Two different forces set the lattice constants of 1T SnSe₂. Strong polar covalent bonds within each layer fix a. Between layers, dispersion attraction balances the repulsion of facing selenium planes, and that shallow minimum fixes c. A functional can therefore do well for a and fail for c.

The measured values come from "Broadband Optical Constants and Nonlinear Properties of SnS2 and SnSe2" (2021, doi:10.3390/nano12010141), which studied a film about ten layers thick.

| quantity, as the paper describes it | measured | unit | conditions | method | source |
| --- | --- | --- | --- | --- | --- |
| Raman mode: A1g | ≈185 | cm⁻¹ | – | Raman spectroscopy, 532 nm excitation; CVD polycrystalline film, 6.5 nm, transferred to quartz | this paper |
| Raman mode: Eg | ≈116.5 | cm⁻¹ | – | Raman spectroscopy, 532 nm excitation; CVD polycrystalline film, 6.5 nm, transferred to quartz | this paper |
| a, hexagonal cell, assigned via JCPDS card 89-2939 | 3.811 | Å | – | X-ray diffraction matched to reference card; CVD polycrystalline film | earlier work, as cited there |
| c, hexagonal cell, assigned via JCPDS card 89-2939 | 6.137 | Å | – | X-ray diffraction matched to reference card; CVD polycrystalline film | earlier work, as cited there |

The table credits a and c to earlier work. The paper presents them as what the film's diffraction pattern reveals with the help of a reference card, so whether they were refined from this film stays open. They match the median of four database entries, 3.811 and 6.136 Å, which supports them as bulk values, though those entries spread over 0.4 % in volume, mostly state no temperature and may share a source with the card. Diffraction alone allowed 1T or 2H; the paper chose 1T from the Raman lines. Its own PBE and GW calculations took this cell as input and offer no computed one.

The target is a mean miss of 0.5 % or less on a and c. Closer agreement would mean little, because calculations with static nuclei omit zero-point and thermal lengthening, roughly 0.3 to 0.6 % across the layers by a generic, recalled estimate. Spin-orbit coupling is also absent, probably with little effect on the cell. The Raman lines serve as a side check; the paper gives them only as approximate, with no error or temperature. All runs used VASP.

| quantity | level | computed | measured | computed − measured | CPU time in min (processor) |
| --- | --- | --- | --- | --- | --- |
| A1g Raman mode (cm⁻¹) | LDA | 181.3 | ≈185 | −3.7 | 8.8 (EPYC 9R14) |
|  | PBE | 175.9 |  | −9.1 | 48 (Xeon 8259CL) |
| Eg Raman mode (cm⁻¹) | LDA | 127.4 | ≈116.5 | +10.9 | 8.8 (EPYC 9R14) |
|  | PBE | 105.7 |  | −10.8 | 48 (Xeon 8259CL) |
| Lattice constant a (reference card) (Å) | PBE, coarse k mesh, 300 eV | 3.877 | 3.811 | +0.066 (+1.7 %) | – |
|  | LDA | 3.805 |  | −0.006 (−0.2 %) | – |
|  | PBE | 3.874 |  | +0.063 (+1.6 %) | – |
|  | PBEsol | 3.820 |  | +0.009 (+0.2 %) | – |
| Lattice constant c (reference card) (Å) | PBE, coarse k mesh, 300 eV | 6.998 | 6.137 | +0.861 (+14.0 %) | – |
|  | LDA | 5.891 |  | −0.246 (−4.0 %) | – |
|  | PBE | 6.933 |  | +0.796 (+13.0 %) | – |
|  | PBEsol | 6.150 |  | +0.013 (+0.2 %) | – |

The first rung, PBE with a 5×5×3 mesh and 300 eV, is a quick trial. Its mean miss is 7.9 %, mostly from c. Either the rough settings or the missing dispersion could be at fault.

LDA, run with a 9×9×5 mesh and 600 eV, tends to overbind and should pull the layers together. It pulls too hard: c is 4.0 % short and the mean miss is 2.1 %. The missing thermal expansion has the right sign but only about a tenth of the size. The LDA Raman lines miss in opposite directions: A1g is 3.7 cm⁻¹ too low and Eg 10.9 cm⁻¹ too high.

PBE at the same full settings adds the density gradient, which should cure the overbinding. It overshoots, with c 13.0 % too long and a mean miss of 7.3 %. Compared with the trial, the finer settings and a different tin dataset moved c by only 0.065 Å, little more than the play of this flat minimum: the tighter relaxation ahead of the phonon run below took c on to 6.979 Å, the cell to which the PBE Raman rows belong. Missing dispersion is therefore the likelier culprit.

The PBE phonon run first relaxes the cell again (`ISIF = 3`), then displaces the atoms (`IBRION = 6`). Mode 2 is A1g, and modes 5 and 6 are the Eg pair.

The input:

```
=== INCAR.step1 ===
SYSTEM = SnSe2
ALGO = Fast
EDIFF = 1E-8
EDIFFG = -0.002
ENCUT = 600
GGA = PE
IBRION = 2
ISIF = 3
ISMEAR = 0
KPAR = 2
LASPH = .TRUE.
LCHARG = .FALSE.
LREAL = .FALSE.
LWAVE = .FALSE.
NELM = 80
NSW = 40
PREC = Accurate
SIGMA = 0.03
=== INCAR.step2 ===
SYSTEM = SnSe2
ALGO = Fast
EDIFF = 1E-8
ENCUT = 600
GGA = PE
IBRION = 6
ISIF = 2
ISMEAR = 0
KPAR = 2
LASPH = .TRUE.
LCHARG = .FALSE.
LREAL = .FALSE.
LWAVE = .FALSE.
NELM = 80
NFREE = 2
NSW = 1
POTIM = 0.015
PREC = Accurate
SIGMA = 0.03
=== KPOINTS ===
k-points
0
G
  9 9 5
  0 0 0
=== POSCAR at the start ===
SnSe2
1.0
    3.8737634552     -0.0000000000     -0.0000000000
   -1.9368817276      3.3547775604      0.0000000000
   -0.0000000000      0.0000000000      6.9330786927
  Sn              Se
     1     2
Direct
     1.0000000000000000    0.0000000000000000    1.0000000000000000
     0.3333333332999970    0.6666666667000030    0.2301120746917932
     0.6666666667000030    0.3333333332999970    0.7698879253082069
=== PAW datasets ===
Sn_d Se (PBE set)
[the cell comes from an earlier relaxation]
```

Run as:

```
cp INCAR.step1 INCAR
mpirun -np 2 vasp_std > vasp.out
cp CONTCAR POSCAR
cp INCAR.step2 INCAR
mpirun -np 2 vasp_std > vasp.out
```

Output ([...] marks what is left out):

```
--- OSZICAR ---
[last line of the first step]
  22 F= -.11873926E+02 E0= -.11873926E+02  d E =-.699561E-06
--- OUTCAR ---
 Subroutine INISYM returns: Found 12 space group operations
 Found     50 irreducible k-points:
[...]
   1 f  =    7.260353 THz    45.618141 2PiTHz  242.179294 cm-1    30.026392 meV
   2 f  =    5.274784 THz    33.142447 2PiTHz  175.947866 cm-1    21.814745 meV
   3 f  =    4.104678 THz    25.790452 2PiTHz  136.917316 cm-1    16.975576 meV
   4 f  =    4.104678 THz    25.790452 2PiTHz  136.917316 cm-1    16.975576 meV
   5 f  =    3.167352 THz    19.901058 2PiTHz  105.651483 cm-1    13.099109 meV
   6 f  =    3.167352 THz    19.901058 2PiTHz  105.651483 cm-1    13.099109 meV
   7 f/i=    0.002457 THz     0.015441 2PiTHz    0.081971 cm-1     0.010163 meV
   8 f/i=    0.002457 THz     0.015441 2PiTHz    0.081971 cm-1     0.010163 meV
   9 f/i=    0.003625 THz     0.022777 2PiTHz    0.120920 cm-1     0.014992 meV
```

It took 26 min of wall time (48 min of CPU time) on 2 MPI ranks of Intel Xeon Platinum 8259CL at 2.50GHz (Skylake/Cascade Lake), shared host; peak memory 0.72 GiB.

Both PBE lines are too low. Anharmonicity usually lowers real modes by 1 to 3 %, as recalled, so allowing for it would widen these misses.

PBEsol weakens the gradient correction to suit solids and should land between LDA and PBE. In its input `GGA = PS` selects it; in the output, c is the last component of the third lattice vector, and the relaxation reports that it converged.

Input file:

```
=== INCAR ===
PREC = Accurate
ENCUT = 600
EDIFF = 1E-7
ISMEAR = 0
SIGMA = 0.03
LREAL = F
LASPH = T
NELM = 80
ALGO = Normal
ISIF = 3
LWAVE = F
LCHARG = F
GGA = PS
IBRION = 2
NSW = 90
EDIFFG = -0.005
=== KPOINTS ===
Automatic mesh
0
Gamma
  9 9 5
=== POSCAR ===
SnSe2
1.0
    3.8222300802      0.0000000000     -0.0000000000
   -1.9111150401      3.3101483485      0.0000000000
   -0.0000000000      0.0000000000      6.1477096473
  Sn              Se
     1     2
Direct
     0.0000000000000000    0.0000000000000000    0.0000000000000000
     0.3333333332999970    0.6666666667000030    0.2581409138478890
     0.6666666667000030    0.3333333332999970    0.7418590861521106
=== PAW datasets ===
Sn_d Se (PBE set)
[the cell comes from an earlier relaxation]
```

Command:

```
mpirun -np 1 vasp_std > vasp.out
```

What it prints ([...] marks what is left out):

```
--- OSZICAR ---
   1 F= -.12983242E+02 E0= -.12983242E+02  d E =-.129832E+02
   2 F= -.12983251E+02 E0= -.12983251E+02  d E =-.983866E-05
   3 F= -.12983252E+02 E0= -.12983252E+02  d E =-.101042E-04
   4 F= -.12983252E+02 E0= -.12983252E+02  d E =-.100831E-04
   5 F= -.12983255E+02 E0= -.12983255E+02  d E =-.320133E-05
--- OUTCAR ---
 Subroutine INISYM returns: Found 12 space group operations
 Found     50 irreducible k-points:
   k-points           NKPTS =     50   k-points in BZ     NKDIM =     50   number of bands    NBANDS=     17
[...]
  in kB       -0.0071265     -0.0071265      0.0235160     -0.0000000      0.0000000      0.0000000
  external PRESSURE =       0.0030877 kB  Pullay stress =       0.0000000 kB
[...]
 VOLUME and BASIS-vectors are now :
  energy-cutoff  :      600.00
  volume of cell :       77.73
      direct lattice vectors                 reciprocal lattice vectors
     3.820389169 -0.000000000 -0.000000000     0.261753438  0.151123418  0.000000000
    -1.910194584  3.308554072  0.000000000     0.000000000  0.302246836  0.000000000
     0.000000000 -0.000000000  6.149819174    -0.000000000 -0.000000000  0.162606407
[...]
 POSITION                                       TOTAL-FORCE (eV/Angst)
     -0.00000     -0.00000      6.14982        -0.000000      0.000000     -0.000000
     -0.00000      2.20570      1.58772         0.000000      0.000000     -0.001114
      1.91019      1.10285      4.56210        -0.000000     -0.000000      0.001114
[...]
  FREE ENERGIE OF THE ION-ELECTRON SYSTEM (eV)
  free  energy   TOTEN  =       -12.9832548284 eV
  energy  without entropy=      -12.9832548284  energy(sigma->0) =      -12.98325483
[...]
 reached required accuracy - stopping structural energy minimisation
[...]
```

Time: 68 s of wall time (68 s of CPU time) on 1 MPI rank of Intel Xeon 6975P-C (Granite Rapids), shared host; peak memory 0.28 GiB.

Both constants come out 0.2 % too long, so the climb stops here. Each full-setting cell on this climb took about six minutes of CPU time.

Is the agreement earned? Only in part, since PBEsol contains no long-range dispersion and must bind the layers by other means. If the measured c refers to room temperature, removing the thermal lengthening would leave PBEsol's c roughly 0.5 to 0.8 % too long, which could bring the mean miss close to the limit of the target or just past it.

A second cancellation may hide inside c. The computed Sn–Se distance is 2.718 Å, against 2.68 Å in the deposited structure, which implies a layer about 0.1 Å too thick and a gap about 0.1 Å too narrow. Yet selenium placed at exactly a quarter of c would also give 2.68 Å, and every level lies above that, so the deposited position may be idealised. A refined selenium height would decide.

| quantity | level | computed | measured | computed − measured | CPU time in min (processor) |
| --- | --- | --- | --- | --- | --- |
| A1g Raman mode (cm⁻¹) | PBE+D3(BJ) | 181.1 | ≈185 | −3.9 | 6.7 (Xeon 6975P) |
|  | r2SCAN | 187.1 |  | +2.1 | 120 (EPYC 7R13) |
|  | rev-vdW-DF2 | 175.6 |  | −9.4 | 21 (EPYC 9R45) |
| Eg Raman mode (cm⁻¹) | PBE+D3(BJ) | 123.4 | ≈116.5 | +6.9 | 6.7 (Xeon 6975P) |
|  | r2SCAN | 116.6 |  | +0.1 | 120 (EPYC 7R13) |
|  | rev-vdW-DF2 | 119.7 |  | +3.2 | 21 (EPYC 9R45) |
| Lattice constant a (reference card) (Å) | PBE+D3(BJ) | 3.841 | 3.811 | +0.030 (+0.8 %) | – |
|  | r2SCAN | 3.843 |  | +0.032 (+0.8 %) | – |
|  | r2SCAN+rVV10 | 3.830 |  | +0.019 (+0.5 %) | – |
|  | rev-vdW-DF2 | 3.866 |  | +0.055 (+1.4 %) | – |
|  | optB86b-vdW | 3.859 |  | +0.048 (+1.3 %) | – |
|  | HSE06, 6×6×3 mesh | 3.826 |  | +0.015 (+0.4 %) | – |
| Lattice constant c (reference card) (Å) | PBE+D3(BJ) | 6.007 | 6.137 | −0.130 (−2.1 %) | – |
|  | r2SCAN | 6.537 |  | +0.400 (+6.5 %) | – |
|  | r2SCAN+rVV10 | 6.239 |  | +0.102 (+1.7 %) | – |
|  | rev-vdW-DF2 | 6.091 |  | −0.046 (−0.8 %) | – |
|  | optB86b-vdW | 6.102 |  | −0.035 (−0.6 %) | – |
|  | HSE06, 6×6×3 mesh | 6.846 |  | +0.709 (+11.6 %) | – |

None of these levels meets the target: the mean misses run from 0.9 % (optB86b-vdW) to 6.0 % (HSE06, with a 6×6×3 mesh and 520 eV). On c alone the order is less secure: if the measured c refers to room temperature, removing the thermal lengthening would put optB86b-vdW and rev-vdW-DF2, which both include dispersion, closer than PBEsol. Their misses on a, 1.3 and 1.4 %, are what hold them back. r2SCAN+rVV10, optB86b-vdW and HSE06 lack Raman rows.

Across the five levels with phonons, Eg rises steadily as c shrinks. r2SCAN comes closest on both Raman lines, but its hit on Eg, in a cell whose c stayed more than 6 % too long when the phonon run relaxed it again, therefore looks like a cancellation.

Band runs at the PBE+D3(BJ) cell with LDA, PBE, PBE+SOC, r2SCAN and TB-mBJ found band edges off the symmetry points, so no effective masses were read there; the rows above are unaffected.

PBEsol is the first rung to meet the target, with a mean miss of 0.2 % on a and c. Its success for c is probably fortunate in part, and it is untested here on the Raman lines.

2 further measured values of the paper are not compared: no like quantity was computed, the conditions lie outside the computed range, the units could not be converted, or the value follows from others.
